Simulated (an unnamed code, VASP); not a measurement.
# BaO: VASP beside the unnamed code

One calculation is typed for both programs; each brings its own data sets and cutoff. How far apart do they land?

Method: plane waves, with VASP 6.6.1 beside it; single point at LDA, in the unnamed code.

## (1) Set-up

Symmetry: P6_3/mmc, No. 194, hexagonal system. Conventional cell: a = 3.819 Å, b = 3.819 Å, c = 6.654 Å, α = 90.00°, β = 90.00°, γ = 120.00°. Nearest to Ba lie 6 O at 2.76 Å. Nearest to O lie 6 Ba at 2.76 Å. Farther neighbours and most contacts between anions are not listed.

## (2) the unnamed code: single point, LDA

The unnamed code runs on its default PAW (the set named soft_2) files.

With cell and atoms fixed, the geometry can't cause a difference; cores, projectors, grids and the points listed under the comparison can.

File input.yaml:

```yaml
crystal:
  lattice:
    - [3.8186334614, 0.0, 0.0]
    - [-1.9093167307, 3.3070335853, 0.0]
    - [0.0, 0.0, 6.65419919]
  atoms:
    - { symbol: Ba, position: [0.6666666667, 0.3333333333, 0.75] }
    - { symbol: Ba, position: [0.3333333333, 0.6666666667, 0.25] }
    - { symbol: O, position: [0.0, 0.0, 0.0] }
    - { symbol: O, position: [0.0, 0.0, 0.5] }
hamiltonian:
  xc: lda
  pseudopotentials: { kind: paw }
kpoints:
  mp_grid: { grid: [6, 6, 3] }
scf:
  occupations: { method: gaussian, width: 0.01 }
  n_extra_bands: 5
output:
  forces: true
  stress: true
  eigenvalues: true
```

Run with:

```
$ dft run input.yaml --threads 2 --pin off --max-ram 4608MiB --backend cpu --events-out ev --progress --plain --runs-dir out
```

Numbers of over 12 decimals in the logs are rounded to 6 here.

The program printed:

```text
scf.n_extra_bands = 5 over 16 filled bands (N_el = 32.0): the run solves 21 bands
Engine: dft, aarch64-unknown-linux-gnu
Pseudopotentials: kind: paw
Pseudopotential: Ba, paw, valence charge 10, recommended cutoff 420 eV (normal), Ba.paw
Pseudopotential: O, paw, valence charge 6, recommended cutoff 420 eV (normal), O.paw
Functional definition: SPW92
  exchange = slater_x
  correlation = pw_c
Crystal: 4 atoms, lattice volume = 84.032 Å³
Basis set: ecut = 420 eV, 1631 PW (Γ)
Bands: 21, of which v1, the nominal top of the filled ones, is band 16 counted from 1 (15 counted from 0)
Symmetry: 24 space group operations
Space group: P63/mmc (ITA 194), of the structure as read, at distance tolerance 4.4e-5 Å
k-points: 14 of 108
Non-local potential: Ba, projectors of the file, l = 0: 3, l = 1: 2, l = 2: 2, l = 3: 2
Non-local potential: O, projectors of the file, l = 0: 2, l = 1: 2, l = 2: 1
PAW form: soft (Blöchl's): semilocal exchange-correlation on the pseudo side does not see the compensation charge
PAW frozen core: Ba, regenerated for the run's functional, and the local potential with it (the file was generated under x = pbe(κ = 0.804, μ = 0.219515), c = pbe(β = 0.066725))
PAW frozen core: O, regenerated for the run's functional, and the local potential with it (the file was generated under x = pbe(κ = 0.804, μ = 0.219515), c = pbe(β = 0.066725))
PAW one-centre angular grid: Ba, 194 points (default); XC on 64 Gauss nodes
PAW one-centre angular grid: O, 110 points (default); XC on 64 Gauss nodes
Initial density: superposition of atomic densities (neutral atoms: chi_scale 0, normalization atom), corrected by the library's trained network
Initial wavefunctions: pseudopotential atomic-orbital guess
Functional: x = slater, c = lda
SCF iter   1: F=—  HF=-12675.121749 eV  |F-HF|=—  |Δ(HF+E_count)|=         —  Δρ=1.29e-2  dr2=1.46e-1  ethr=1.77e-3  ⟨swp⟩=7.9  Hψ=1753  notcnv=0
preconditioner: auto → Resta (q_TF=auto, 2.323 Å⁻¹)  ε∞=4.1  [insulator: Δε(μ)=2.150 eV  Ē_g=12.087 eV  σ=0.010 eV  W_gap=1.00  n_scr=22 (ndim 8)  ℏωp=21.4 eV  f_vac=0.000  D(μ)=0.00/eV (n_scr^D=0)  ε∞_Penn≈4.1]
SCF iter   2: F=—  HF=-12675.091977 eV  |F-HF|=—  |Δ(HF+E_count)|=   2.98e-2  Δρ=3.16e-3  dr2=8.62e-3  ethr=4.57e-4  ⟨swp⟩=2.4  Hψ=556  notcnv=0  defer=13
SCF iter   3: F=—  HF=-12675.090317 eV  |F-HF|=—  |Δ(HF+E_count)|=   1.66e-3  Δρ=1.12e-3  dr2=7.10e-4  ethr=2.69e-5  ⟨swp⟩=2.0  Hψ=411  notcnv=0  defer=14
SCF iter   4: F=—  HF=-12675.090131 eV  |F-HF|=—  |Δ(HF+E_count)|=   1.87e-4  Δρ=1.66e-4  dr2=3.15e-5  ethr=2.22e-6  ⟨swp⟩=3.0  Hψ=496  notcnv=0  defer=14
SCF iter   5: F=—  HF=-12675.090130 eV  |F-HF|=—  |Δ(HF+E_count)|=   9.80e-7  Δρ=7.56e-5  dr2=4.71e-6  ethr=9.86e-8  ⟨swp⟩=2.1  Hψ=453  notcnv=0  defer=14
SCF iter   6: F=-12675.090129 eV  HF=-12675.090129 eV  |F-HF|=1.45e-8  |Δ(HF+E_count)|=   7.02e-7  Δρ=8.07e-6  dr2=5.59e-8  ethr=3.13e-10  ⟨swp⟩=8.9  Hψ=1570  notcnv=0
SCF 1 converged in 6 iterations: F = -12675.090129 eV  dr2 = 5.59e-8
  greatest PAW one-centre occupation: 0.956 electrons in one spin orbital (limit 2), on the Ba atom at site 1 (counted from 0), in its partial waves of l = 0
SCF converged after 6 iterations
Free energy (F): -12675.090129 eV
Harris-Foulkes:  -12675.090129 eV  (|F-HF|=1.45e-8)
Internal energy: -12675.090129 eV  (E = F + TS)
E sigma→0 (E₀):  -12675.090129 eV
Fermi energy:    9.537975 eV
--- Per-component energies (eV) ---
  E_band       = -35.028437
  E_kinetic    = 685.520910
  E_local      = -1123.440731  (includes V_loc(G=0)·N_el)
  E_nonlocal   = 219.916354
  E_hartree    = 397.146397
  E_xc         = -481.677342
  E_vxc        = -461.953791  (∫ρ·V_xc dr)
  E_paw        = -10408.432713  (= ΣΔE_a)
  E_vpaw       = -149.365180  (= ΣTr[D̂ρ^β])
  E_aug_tail   = 0.004871  (compensation charges beyond the density's cutoff)
  E_ewald      = -1964.886748
  E_core_change = 0.758874  (= ΣΔE_core)
  E_smearing   = -0.000000  (= −TS)
  E_closure    = 0.000000  (closes the sum)
  Σ components = -12675.090129   (vs F -12675.090129, Δ=0.00e0)
--- Forces (eV/Å), atoms counted from 1 ---
  atom   1  Ba     0.00000000    -0.00000000     0.00000000
  atom   2  Ba    -0.00000000     0.00000000     0.00000000
  atom   3  O      0.00000000     0.00000000    -0.00000000
  atom   4  O     -0.00000000     0.00000000     0.00000000
  max |Σ_I F_I| component: 5.78e-19 eV/Å
--- Stress (GPa, compression-positive) ---
       -6.024008      -0.000000       0.000000
        0.000000      -6.024008       0.000000
        0.000000       0.000000      -6.449838
  P = ⅓ Tr σ = -6.1660 GPa (-61.660 kbar)
--- Band table (eV; the first three rows and the last of 14) ---
  k-point 0: bands = [... 12 lower, 7.3962, 7.4726, 7.4726, 8.3385, 11.2833, 12.0417, 12.4796, 13.5388, ... 1 higher]
  k-point 1: bands = [... 12 lower, 7.3934, 7.4315, 7.4315, 7.6261, 11.9929, 12.1803, 12.9558, 13.9538, ... 1 higher]
  k-point 2: bands = [... 12 lower, 7.3296, 7.5059, 7.5904, 8.1842, 11.3865, 12.2899, 12.9653, 14.1705, ... 1 higher]
  k-point 13: bands = [... 12 lower, 7.4899, 7.5749, 8.1695, 8.1695, 12.6949, 12.6949, 13.9152, 13.9152, ... 1 higher]
```

Wall time 1.8 s (2 threads of Arm Neoverse N1, shared host); peak memory 0.3 GiB.

The run ends at a pressure of -6.17 GPa.

## (3) VASP: single point, LDA

The same cell, functional (in two slightly different forms), mesh and smearing now go to VASP, with its own data sets and cutoff.

Lines of VASP's logs that name or quote its potential files are left out.

File INCAR:

```
SYSTEM = BaO
PREC = Accurate
ENCUT = 520
EDIFF = 1E-07
NELM = 100
ISMEAR = 0
SIGMA = 0.01
LREAL = .FALSE.
ALGO = Normal
GGA = CA
NBANDS = 22
LORBIT = 11
LWAVE = .FALSE.
LCHARG = .FALSE.
KPAR = 4
```

File POSCAR:

```
BaO
1.0
    3.8186334614      0.0000000000      0.0000000000
   -1.9093167307      3.3070335853      0.0000000000
    0.0000000000      0.0000000000      6.6541991900
Ba O
2 2
Direct
    0.6666666667      0.3333333333      0.7500000000
    0.3333333333      0.6666666667      0.2500000000
    0.0000000000      0.0000000000      0.0000000000
    0.0000000000      0.0000000000      0.5000000000
```

File KPOINTS:

```
Automatic mesh
0
Gamma
6 6 3
0 0 0
```

The projector-augmented-wave data sets are Ba_sv_GW and O (PBE family, release 64).

Run with:

```
$ mpirun -np 4 vasp_std
```

The program printed:

```text
[banner, memory and clock lines left out]
running    4 mpi-ranks, on    1 nodes
 distrk:  each k-point on    1 cores,    4 groups
 distr:  one band on    1 cores,    1 groups

 POSCAR found type information on POSCAR BaO
 POSCAR found :  2 types and       4 ions
|                                                                             |
|               ----> ADVICE to this user running VASP <----                  |
|                                                                             |
|     You enforced a specific xc type in the INCAR file but a different       |
|     [... a line on the potential file left out ...]
|     I HOPE YOU KNOW WHAT YOU ARE DOING!                                     |
|                                                                             |

 LDA part: xc-table for (Slater(with rela. corr.)+CA(PZ))
 , standard interpolation
 POSCAR, INCAR and KPOINTS ok, starting setup
 FFT: planning ... GRIDC
 FFT: planning ... GRID_SOFT
 FFT: planning ... GRID
 WAVECAR not read
 entering main loop
       N       E                     dE             d eps       ncg     rms          rms(c)
DAV:   1     0.384175584856E+03    0.38418E+03   -0.12220E+04   616   0.142E+03
DAV:   2     0.171362390967E+02   -0.36704E+03   -0.35773E+03   936   0.496E+02
DAV:   3    -0.329997226457E+02   -0.50136E+02   -0.47260E+02  1112   0.199E+02
DAV:   4    -0.354501150264E+02   -0.24504E+01   -0.24391E+01  1008   0.563E+01
DAV:   5    -0.354884811358E+02   -0.38366E-01   -0.38326E-01  1016   0.884E+00    0.129E+01
DAV:   6    -0.294721155573E+02    0.60164E+01   -0.30078E+01   778   0.323E+01    0.646E+00
DAV:   7    -0.294715010989E+02    0.61446E-03   -0.61091E+00   932   0.185E+01    0.482E+00
DAV:   8    -0.293808672629E+02    0.90634E-01   -0.15792E-01   748   0.262E+00    0.280E+00
DAV:   9    -0.293159545767E+02    0.64913E-01   -0.16574E-01   824   0.314E+00    0.364E-01
DAV:  10    -0.293146619520E+02    0.12926E-02   -0.14583E-02   876   0.830E-01    0.139E-01
DAV:  11    -0.293148185284E+02   -0.15658E-03   -0.22774E-03   872   0.351E-01    0.859E-02
DAV:  12    -0.293147530042E+02    0.65524E-04   -0.22787E-04   844   0.118E-01    0.829E-03
DAV:  13    -0.293147576539E+02   -0.46497E-05   -0.48122E-05  1016   0.483E-02    0.189E-02
DAV:  14    -0.293147566465E+02    0.10074E-05   -0.15394E-05   892   0.242E-02    0.442E-03
DAV:  15    -0.293147564067E+02    0.23981E-06   -0.31679E-06   860   0.123E-02    0.172E-03
DAV:  16    -0.293147563791E+02    0.27565E-07   -0.19417E-07   648   0.335E-03
   1 F= -.29314756E+02 E0= -.29314756E+02  d E =-.685786E-20
```

From OUTCAR (step 3):

```text
ion  position               nearest neighbor table
   1  0.667  0.333  0.750-
   2  0.333  0.667  0.250-
   3  0.000  0.000  0.000-
   4  0.000  0.000  0.500-

  LATTYP: Found a hexagonal cell.
 ALAT       =     3.8186334614
 C/A-ratio  =     1.7425603314

 Subroutine GETGRP returns: Found 24 space group operations
 (whereof 12 operations were pure point group operations)

The static configuration has the point symmetry D_3d.
 The point group associated with its full space group is D_6h.

 Found     14 irreducible k-points:

   k-points           NKPTS =     14   k-points in BZ     NKDIM =     14   number of bands    NBANDS=     22

   dimension x,y,z NGX =    28 NGY =   28 NGZ =   50
   dimension x,y,z NGXF=    56 NGYF=   56 NGZF=  100

   ENCUT  =  520.0 eV  38.22 Ry    6.18 a.u.   7.10  7.10 12.37*2*pi/ulx,y,z

   NELECT =      32.0000    total number of electrons

 k-points in reciprocal lattice and weights: Automatic mesh
   0.00000000  0.00000000  0.00000000       0.009
   0.16666667  0.00000000  0.00000000       0.056
   0.33333333  0.00000000  0.00000000       0.056
   0.50000000 -0.00000000  0.00000000       0.028
   0.16666667  0.16666667  0.00000000       0.056
   0.33333333  0.16666667  0.00000000       0.111
   0.33333333  0.33333333  0.00000000       0.019
   0.00000000  0.00000000  0.33333333       0.019
   0.16666667  0.00000000  0.33333333       0.111
[...]
0.33333333  0.16666667  0.33333333       0.222
   0.33333333  0.33333333  0.33333333       0.037

 average (electrostatic) potential at core
       1 -79.8341       2 -79.8341       3 -68.1993       4 -68.1993

 E-fermi :   4.1372

 k-point     1 :       0.0000    0.0000    0.0000
  band No.  band energies     occupation
    ...
     12       3.1304      2.00000
     13       3.1304      2.00000
     14       3.2054      2.00000
     15       3.2054      2.00000
     16       4.0767      2.00000
     17       7.0435      0.00000
     18       7.7728      0.00000
     19       8.2006      0.00000
     20       9.2618      0.00000
     21       9.2618      0.00000
    ...

 k-point     2 :       0.1667    0.0000    0.0000
  band No.  band energies     occupation
    ...
     12       2.8968      2.00000
     13       3.0619      2.00000
     14       3.2407      2.00000
     15       3.3265      2.00000
     16       3.9211      2.00000
     17       7.1154      0.00000
     18       8.0450      0.00000
     19       8.6887      0.00000
     20       9.8957      0.00000
     21      10.3446      0.00000
    ...

 k-point     3 :       0.3333    0.0000    0.0000
  band No.  band energies     occupation
    ...
     12       2.8027      2.00000
     13       3.0890      2.00000
     14       3.2409      2.00000
     15       3.6789      2.00000
     16       3.9472      2.00000
     17       6.7201      0.00000
     18       8.7510      0.00000
     19       9.4012      0.00000
     20      10.0434      0.00000
     21      11.1241      0.00000
    ...

  Total       -3.1287752     -3.1287752     -3.3368948     -0.0000000     -0.0000000      0.0000000
  in kB      -59.6544119    -59.6544119    -63.6224977     -0.0000000     -0.0000000      0.0000000
  external PRESSURE =     -60.9771072 kB  Pullay stress =       0.0000000 kB

  energy-cutoff  :      520.00
  volume of cell :       84.03
      direct lattice vectors                 reciprocal lattice vectors
     3.818633461  0.000000000  0.000000000     0.261873786  0.151192901  0.000000000
    -1.909316731  3.307033585  0.000000000     0.000000000  0.302385801  0.000000000
     0.000000000  0.000000000  6.654199190     0.000000000  0.000000000  0.150281044

 POSITION                                       TOTAL-FORCE (eV/Angst)
 -----------------------------------------------------------------------------------
      1.90932      1.10234      4.99065        -0.000000      0.000000      0.000000
     -0.00000      2.20469      1.66355         0.000000      0.000000      0.000000
      0.00000      0.00000      0.00000        -0.000000      0.000000      0.000000
      0.00000      0.00000      3.32710         0.000000      0.000000      0.000000
 -----------------------------------------------------------------------------------
    total drift:                               -0.000000      0.000000     -0.000000

  FREE ENERGIE OF THE ION-ELECTRON SYSTEM (eV)
  ---------------------------------------------------
  free  energy   TOTEN  =       -29.3147563791 eV

  energy  without entropy=      -29.3147563791  energy(sigma->0) =      -29.31475638

 total charge
# of ion       s       p       d       f       tot
--------------------------------------------------
    1        1.881   4.481   0.143   0.023   6.528
    2        1.881   4.481   0.143   0.023   6.528
    3        1.546   3.348   0.000   0.000   4.893
    4        1.546   3.348   0.000   0.000   4.893
--------------------------------------------------
tot          6.853  15.658   0.287   0.045  22.843

[... 3 further parts left out ...]
```

The PAW data sets were made with PBE, though LDA sets exist; this is a small mismatch.

## (4) Differences

Known differences besides the PAW data sets themselves: the two LDA forms differ slightly; the cutoff is 420 eV in the unnamed code and 520 eV in VASP; the unnamed code makes its cores anew for this functional, VASP keeps those of its PBE data sets. Total energies have different zeros and are not compared.

The two programs side by side:

```csv
quantity,unnamed code,VASP,difference
gap on the k mesh (eV),2.399,2.386,+0.013
```

## (5) Summary of results

- difference in gap on the k mesh (single point, LDA): 0.013 eV

The difference in gap on the k mesh is 0.013 eV (single point, LDA), within the 0.08 eV picked in this series as the mark of a large difference. How closely two codes agree says nothing of how well the functional describes the real material.

[Lines on the potential files, build, host, timing and source positions are cut from VASP's logs without a mark.]

[Logs are printed without paths, hosts, clocks, repeated set-up lines and the standing remarks that a program may print on its own settings, such as how far it seeks lower states.]

[Hosts, paths, dates, database ids (printed as entryN), source tags and the programs' standing remarks are cut or masked in the printed files.]
